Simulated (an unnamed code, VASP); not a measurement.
# Cross-check of SnS2 (Berndtite-2T) between VASP and the unnamed code, part 2 of 2

One calculation is typed for both programs; each brings its own data sets. How far apart do they land? The cell is taken from a series of runs on this material, whose earlier steps may have relaxed, scaled, displaced or heated it; both programs get it as it stands.

VASP 6.6.1 and the unnamed code.

So far: Set-up; VASP: zone-centre phonons, PBE with D3(BJ).

In doubt: the program warns that the response may not be converged on this k-mesh, which bears on the force constants and all frequencies.

**3. The unnamed code: zone-centre phonons, PBE with D3(BJ)**

Level of this step: the unnamed code beside VASP: Kohn-Sham DFT, plane waves, PBE with D3(BJ) (unnamed code).

The unnamed code runs on its PAW soft_1 files.

The same cell, functional and mesh now go to the unnamed code, which takes its cutoff from its data sets.

Input file input.yaml:

```yaml
crystal:
  lattice:
    - [3.8163243701, 0.0, 0.0]
    - [-1.908162185, 3.3050338536, 0.0]
    - [0.0, 0.0, 5.5556887768]
  atoms:
    - { symbol: S, position: [0.3333333333, 0.6666666667, 0.2565771446] }
    - { symbol: S, position: [0.6666666667, 0.3333333333, 0.7434228554] }
    - { symbol: Sn, position: [0.0, 0.0, 0.0] }
kpoints:
  mp_grid: { grid: [12, 12, 8] }
hamiltonian:
  xc: pbe
  dispersion: d3bj
  pseudopotentials: { kind: paw, paw: { folder: soft_1 } }
scf:
  occupations: { method: fixed }
output:
  eigenvalues: true
phonons:
  method: dfpt
  dielectric: true
  rigid_motions: translations
```

Started as:

```
dft run input.yaml --threads 4 --pin off --max-ram 10240MiB --backend cpu --events-out ev --progress --plain --runs-dir out
```

Numbers of over 12 decimals in the logs are rounded to 6 here.

Output:

```text
Engine: dft, aarch64-unknown-linux-gnu
Pseudopotentials: kind: paw
Pseudopotential: S, paw, valence charge 6, recommended cutoff 420 eV (normal), soft_1/S.paw
Pseudopotential: Sn, paw, valence charge 14, recommended cutoff 420 eV (normal), soft_1/Sn.paw
Functional definition: PBE
  parameter kappa = 0.804
  parameter beta = 0.066725
  exchange = pbe_x(kappa = kappa, mu = beta*pi^2/3)
  correlation = pbe_c(beta = beta)
Crystal: 3 atoms, lattice volume = 70.074 Å³
Basis set: ecut = 420 eV, 1387 PW (Γ), exchange–correlation on 54×54×80 points (8 copies of the dense FFT grid, shifted against one another)
Bands: 17, of which v1, the nominal top of the filled ones, is band 13 counted from 1 (12 counted from 0)
Symmetry: 12 space group operations
k-points: 320 of 1152 (irreducible under 2 space group operations, time reversal used)
Non-local potential: S, projectors of the file, l = 0: 2, l = 1: 2, l = 2: 1
Non-local potential: Sn, projectors of the file, l = 0: 2, l = 1: 2, l = 2: 2, l = 3: 1
PAW form: soft (Blöchl's): semilocal exchange-correlation on the pseudo side does not see the compensation charge
PAW one-centre angular grid: S, 110 points (default); XC on 64 Gauss nodes
PAW one-centre angular grid: Sn, 590 points (default); XC on 64 Gauss nodes
Initial density: superposition of atomic densities (chi_scale 0.1, normalization cell, long waves kept (reshape's long-wave potential 0.05 eV rms))
Initial wavefunctions: pseudopotential atomic-orbital guess
Functional: x = pbe(κ = 0.804, μ = 0.219515), c = pbe(β = 0.066725)
SCF iter   1: F=—  HF=-7830.546665 eV  |F-HF|=—  |Δ(HF+E_count)|=         —  Δρ=3.08e-2  dr2=6.86e-1  ethr=3.10e-3  ⟨swp⟩=5.0  Hψ=26558  notcnv=0  defer=581
preconditioner: auto → Resta (q_TF=auto, 2.313 Å⁻¹)  ε∞=3.0  [insulator: Δε(μ)=0.651 eV  Ē_g=15.910 eV  n_scr=22 (ndim 8)  ℏωp=22.6 eV  f_vac=0.002  ε∞_Penn≈3.0]
SCF iter   2: F=—  HF=-7830.404731 eV  |F-HF|=—  |Δ(HF+E_count)|=   1.42e-1  Δρ=1.62e-2  dr2=1.67e-1  ethr=2.64e-3  ⟨swp⟩=2.0  Hψ=8401  notcnv=0  defer=443
SCF iter   3: F=—  HF=-7830.387902 eV  |F-HF|=—  |Δ(HF+E_count)|=   1.68e-2  Δρ=2.77e-3  dr2=5.68e-3  ethr=6.44e-4  ⟨swp⟩=2.2  Hψ=7720  notcnv=0  defer=631
SCF iter   4: F=—  HF=-7830.389765 eV  |F-HF|=—  |Δ(HF+E_count)|=   1.86e-3  Δρ=8.37e-4  dr2=1.23e-3  ethr=2.18e-5  ⟨swp⟩=2.7  Hψ=8818  notcnv=0  defer=637
SCF iter   5: F=—  HF=-7830.389756 eV  |F-HF|=—  |Δ(HF+E_count)|=   9.34e-6  Δρ=2.82e-4  dr2=6.88e-5  ethr=4.74e-6  ⟨swp⟩=2.0  Hψ=7789  notcnv=0  defer=636
SCF iter   6: F=—  HF=-7830.389832 eV  |F-HF|=—  |Δ(HF+E_count)|=   7.57e-5  Δρ=1.22e-4  dr2=1.40e-5  ethr=2.64e-7  ⟨swp⟩=2.0  Hψ=10023  notcnv=0  defer=636
SCF iter   7: F=—  HF=-7830.389832 eV  |F-HF|=—  |Δ(HF+E_count)|=   8.18e-8  Δρ=3.96e-5  dr2=2.09e-6  ethr=5.40e-8  ⟨swp⟩=2.0  Hψ=9400  notcnv=0  defer=109
SCF iter   8: F=—  HF=-7830.389832 eV  |F-HF|=—  |Δ(HF+E_count)|=   4.68e-9  Δρ=1.20e-5  dr2=2.04e-7  ethr=8.05e-9  ⟨swp⟩=2.5  Hψ=8684  notcnv=0  defer=15
SCF iter   9: F=—  HF=-7830.389832 eV  |F-HF|=—  |Δ(HF+E_count)|=   4.92e-9  Δρ=1.58e-6  dr2=3.40e-9  ethr=7.84e-10  ⟨swp⟩=2.0  Hψ=7373  notcnv=0  defer=15
SCF iter  10: F=-7830.389832 eV  HF=-7830.389832 eV  |F-HF|=1.23e-10  |Δ(HF+E_count)|=   4.25e-9  Δρ=2.31e-7  dr2=6.69e-11  ethr=1.00e-12  ⟨swp⟩=9.2  Hψ=45098  notcnv=0
SCF 1 converged in 10 iterations: F = -7830.389832 eV  dr2 = 6.69e-11
  greatest PAW one-centre occupation: 0.993 electrons in one spin orbital (limit 2), on the Sn atom at site 2 (counted from 0), in its partial waves of l = 2
DFPT response loops at Γ: preconditioner auto → Resta (q_TF=auto, 2.313 Å⁻¹)  ε∞=9.5 (no band partly filled); β = 1.00, the filter's whole step (`scf.mixing.beta` (0.50) is not read by the response loops at its default; to damp them type it under 1.00, their step now; it binds the ground state too); Broyden in place of MSR1
── the response to a field inside a basis, on 16×16×10 k-points: an SCF that follows is theirs, and a resumed run solves both again ──
Bands: 14, of which v1, the nominal top of the filled ones, is band 13 counted from 1 (12 counted from 0)
k-points: 680
Initial density: handed on by an earlier stage of this run
Initial wavefunctions: pseudopotential atomic-orbital guess (no wavefunctions were taken with the density)
Eigensolver: Dense (680 Hₖ)
SCF iter   1: F=—  HF=-7830.381985 eV  |F-HF|=—  |Δ(HF+E_count)|=         —  Δρ=9.54e-5  dr2=1.06e-6  ethr=1.00e-1
preconditioner: auto → Resta (q_TF=auto, 2.313 Å⁻¹)  ε∞=4.0  [insulator: Δε(μ)=0.743 eV  Ē_g=13.079 eV  n_scr=22 (ndim 8)  ℏωp=22.6 eV  f_vac=0.016  ε∞_Penn≈4.0]
SCF iter   2: F=—  HF=-7830.381988 eV  |F-HF|=—  |Δ(HF+E_count)|=   3.09e-6  Δρ=5.08e-5  dr2=3.42e-7  ethr=4.07e-9
SCF iter   3: F=-7830.381989 eV  HF=-7830.381989 eV  |F-HF|=9.08e-9  |Δ(HF+E_count)|=   1.28e-6  Δρ=5.82e-6  dr2=1.34e-8  ethr=1.32e-9
SCF 1 converged in 3 iterations: F = -7830.381989 eV  dr2 = 1.34e-8
DFPT response loops at Γ: preconditioner auto → Resta (q_TF=auto, 2.313 Å⁻¹)  ε∞=9.0 (no band partly filled); β = 1.00, the filter's whole step (`scf.mixing.beta` (0.50) is not read by the response loops at its default; to damp them type it under 1.00, their step now; it binds the ground state too); Broyden in place of MSR1
WARN: field response: ε∞ stands inside a basis, on 16×16×10 points; the force constants stand on the 12×12×8 k-mesh, whose period is 9.69 times the interband length at k = (0.0000, 0.0000, 0.0000), direct gap 0.660 eV, under 14: take them and everything formed from them as unconverged, and compare with a denser kpoints.mp_grid
SCF converged after 10 iterations
Free energy (F): -7830.389832 eV
Harris-Foulkes:  -7830.389832 eV  (|F-HF|=1.23e-10)
Internal energy: -7830.389832 eV  (E = F + TS)
E sigma→0 (E₀):  -7830.389832 eV
Fermi energy:    6.701039 eV
--- Per-component energies (eV) ---
  E_band       = -125.052759
  E_kinetic    = 376.975280
  E_local      = -1659.636686  (includes V_loc(G=0)·N_el)
  E_nonlocal   = 214.105475
  E_hartree    = 766.336192
  E_xc         = -301.553190
  E_vxc        = -243.038506  (∫ρ·V_xc dr)
  E_paw        = -5588.806019  (= ΣΔE_a)
  E_vpaw       = -346.130931  (= ΣTr[D̂ρ^β])
  E_aug_tail   = 0.000295  (compensation charges beyond the density's cutoff)
  E_ewald      = -1636.859934
  E_disp       = -0.951245  (pairwise vdW)
  E_smearing   = -0.000000  (= −TS)
  E_closure    = 0.000000  (closes the sum)
  Σ components = -7830.389832   (vs F -7830.389832, Δ=0.00e0)
--- Band table (eV; the first three rows and the last of 320) ---
  k-point 0: bands = [... 9 lower, 5.3475, 5.5155, 5.5155, 6.7010, 7.3613, 9.3666, 11.2600, 11.2600]
  k-point 1: bands = [... 9 lower, 5.3113, 5.5649, 5.5649, 6.2298, 7.7457, 9.3833, 11.1931, 11.1931]
  k-point 2: bands = [... 9 lower, 5.2581, 5.5179, 5.6504, 5.6504, 8.2210, 9.4198, 11.0401, 11.0401]
  k-point 319: bands = [... 9 lower, 2.7785, 3.5542, 6.0084, 6.0338, 8.7971, 11.5380, 12.2850, 12.5907]
--- Phonons (Γ-DFPT): 4 representative perturbations + reference, on 320 of 1152 k-points (Σ response iterations 12) ---
  k mesh reduced under 2 symmetry operations, with k and −k counted as one. Each operation leaves every solved perturbation unchanged. A smaller set is not considered because the run solves the response to a homogeneous field
  ASR residual: 5.680e-5 → 0.000e0 eV/Å²; symmetrization residual: 1.929e-6 eV/Å²
  pairwise dispersion correction: d3bj (s6 = 1.0, s8 = 0.7875, a1 = 0.4289, a2_bohr = 4.4407), with the weights of each atom's references fixed at the reference crystal's, and the forces and stress that the weights' published response gives there kept as a pressure on the atom's counted neighbours (hamiltonian.dispersion)
  ASR residual per site (eV/Å²): 5.68e-5 5.68e-5 1.08e-5
  Γ frequencies (cm⁻¹): 0.00 0.00 0.00 183.56 183.56 212.37 212.37 282.76 303.22
  ε∞ (high-frequency dielectric tensor):
        9.680802     0.000000     0.000000
        0.000000     9.680802     0.000000
        0.000000     0.000000     8.574036
  ε⁰ (static dielectric tensor: ions relaxed, cell fixed):
       23.076386     0.000000     0.000000
        0.000000    23.076386     0.000000
        0.000000     0.000000     9.366114
  ε⁰ − ε∞ (ionic part):
       13.395583     0.000000     0.000000
        0.000000    13.395583     0.000000
        0.000000     0.000000     0.792077
  softest optical mode at Γ: 183.56 cm⁻¹; the repairs (sum rule, projections) moved no ω² at Γ by more than (0.79 cm⁻¹)²
  Born effective charges Z* (e; rows j = field, columns β = displacement):
    site 0:
        -2.58653   -0.00000   -0.00000
        -0.00000   -2.58653   -0.00000
        -0.00000   -0.00000   -1.03897
    site 1:
        -2.58653   -0.00000   -0.00000
        -0.00000   -2.58653   -0.00000
        -0.00000   -0.00000   -1.03897
    site 2:
         5.17305    0.00000    0.00000
         0.00000    5.17305    0.00000
         0.00000    0.00000    2.07794
  Z* charge neutrality: 1.560e-3 e pre-enforcement
  solved inside a basis spanned on kpoints, on 16×16×10 k-points transformed towards the longest dipole: ε∞ is read to err by 5.3e-2, Z* by 6.3e-2 e (field_mesh: kpoints solves on kpoints); Z* is corrected for what the basis lacks
  optical modes at Γ without the LO–TO term, one row a degenerate level:
      ω (cm⁻¹)  modes    IR ((D/Å)²/amu)
        183.56      2            29.6588
        212.37      2             0.0000
        282.76      1             0.0000
        303.22      1             2.3927
  optical modes at Γ + LO–TO along q̂ = [1.0000, 0.0000, 0.0000]:
      ω (cm⁻¹)  modes    IR ((D/Å)²/amu)
        183.56      1            14.8294
        212.37      2             0.0000
[...]
optical modes at Γ + LO–TO along q̂ = [0.0000, 1.0000, 0.0000]:
      ω (cm⁻¹)  modes    IR ((D/Å)²/amu)
[...]
212.37      2             0.0000
        282.76      1             0.0000
        283.41      1            14.8294
        303.22      1             2.3927
  optical modes at Γ + LO–TO along q̂ = [0.0000, 0.0000, 1.0000]:
      ω (cm⁻¹)  modes    IR ((D/Å)²/amu)
        183.56      2            29.6588
        212.37      2             0.0000
        282.76      1             0.0000
        316.92      1             2.3927
```

Elapsed: 2.2 min, on 4 threads of Arm Neoverse V2, shared host; peak memory 2.8 GiB.

**4. Differences**

Known differences besides the potentials themselves: fixed occupations in the unnamed code, narrow Gaussian smearing in VASP; the cutoff is 420 eV in the unnamed code and 500 eV in VASP; the unnamed code takes the dispersion share of the force constants at frozen C6 weights, VASP differentiates the full forces; VASP uses finite displacements, the unnamed code perturbation theory. Total energies have different zeros and are not compared.

Compared:

```tsv
quantity	unnamed code	VASP	difference
optical mode 1 to 2 (cm⁻¹)	183.6	182.2	+0.77 %
optical mode 3 to 4 (cm⁻¹)	212.4	211.4	+0.44 %
optical mode 5 (cm⁻¹)	282.8	283.0	-0.07 %
optical mode 6 (cm⁻¹)	303.2	303.6	-0.12 %
```

Modes are paired by rising frequency, not by their patterns, so a pair may set unlike modes beside each other; they are those without the splitting of longitudinal modes.

**5. Outcome**

```yaml
r_m_s_difference_of_the_optical_zone_centre_modes_each_program_s_sorted_by_frequency_zone_centre_phonons_pbe_with_d3_bj: 0.99 cm⁻¹
difference_in_optical_mode_1_to_2_zone_centre_phonons_pbe_with_d3_bj: +0.8 %
```

The r.m.s. difference of the optical zone-centre modes, each program's sorted by frequency is 0.99 cm⁻¹ (zone-centre phonons, PBE with D3(BJ)). Among the rows given in per cent, the largest difference of the zone-centre phonons, PBE with D3(BJ) pair is in optical mode 1 to 2, +0.8 %. How closely two codes agree says nothing of how well the functional describes the real material.

[Lines on the potential files, build, host, timing and source positions are cut from VASP's logs without a mark.]

[Logs are printed without paths, hosts, clocks, repeated set-up lines and the standing remarks that a program may print on its own settings, such as how far it seeks lower states.]

[Hosts, paths, dates, database ids (printed as entryN), source tags and the programs' standing remarks are cut or masked in the printed files.]

[VASP runs that did not converge can be left out without a line of their own.]
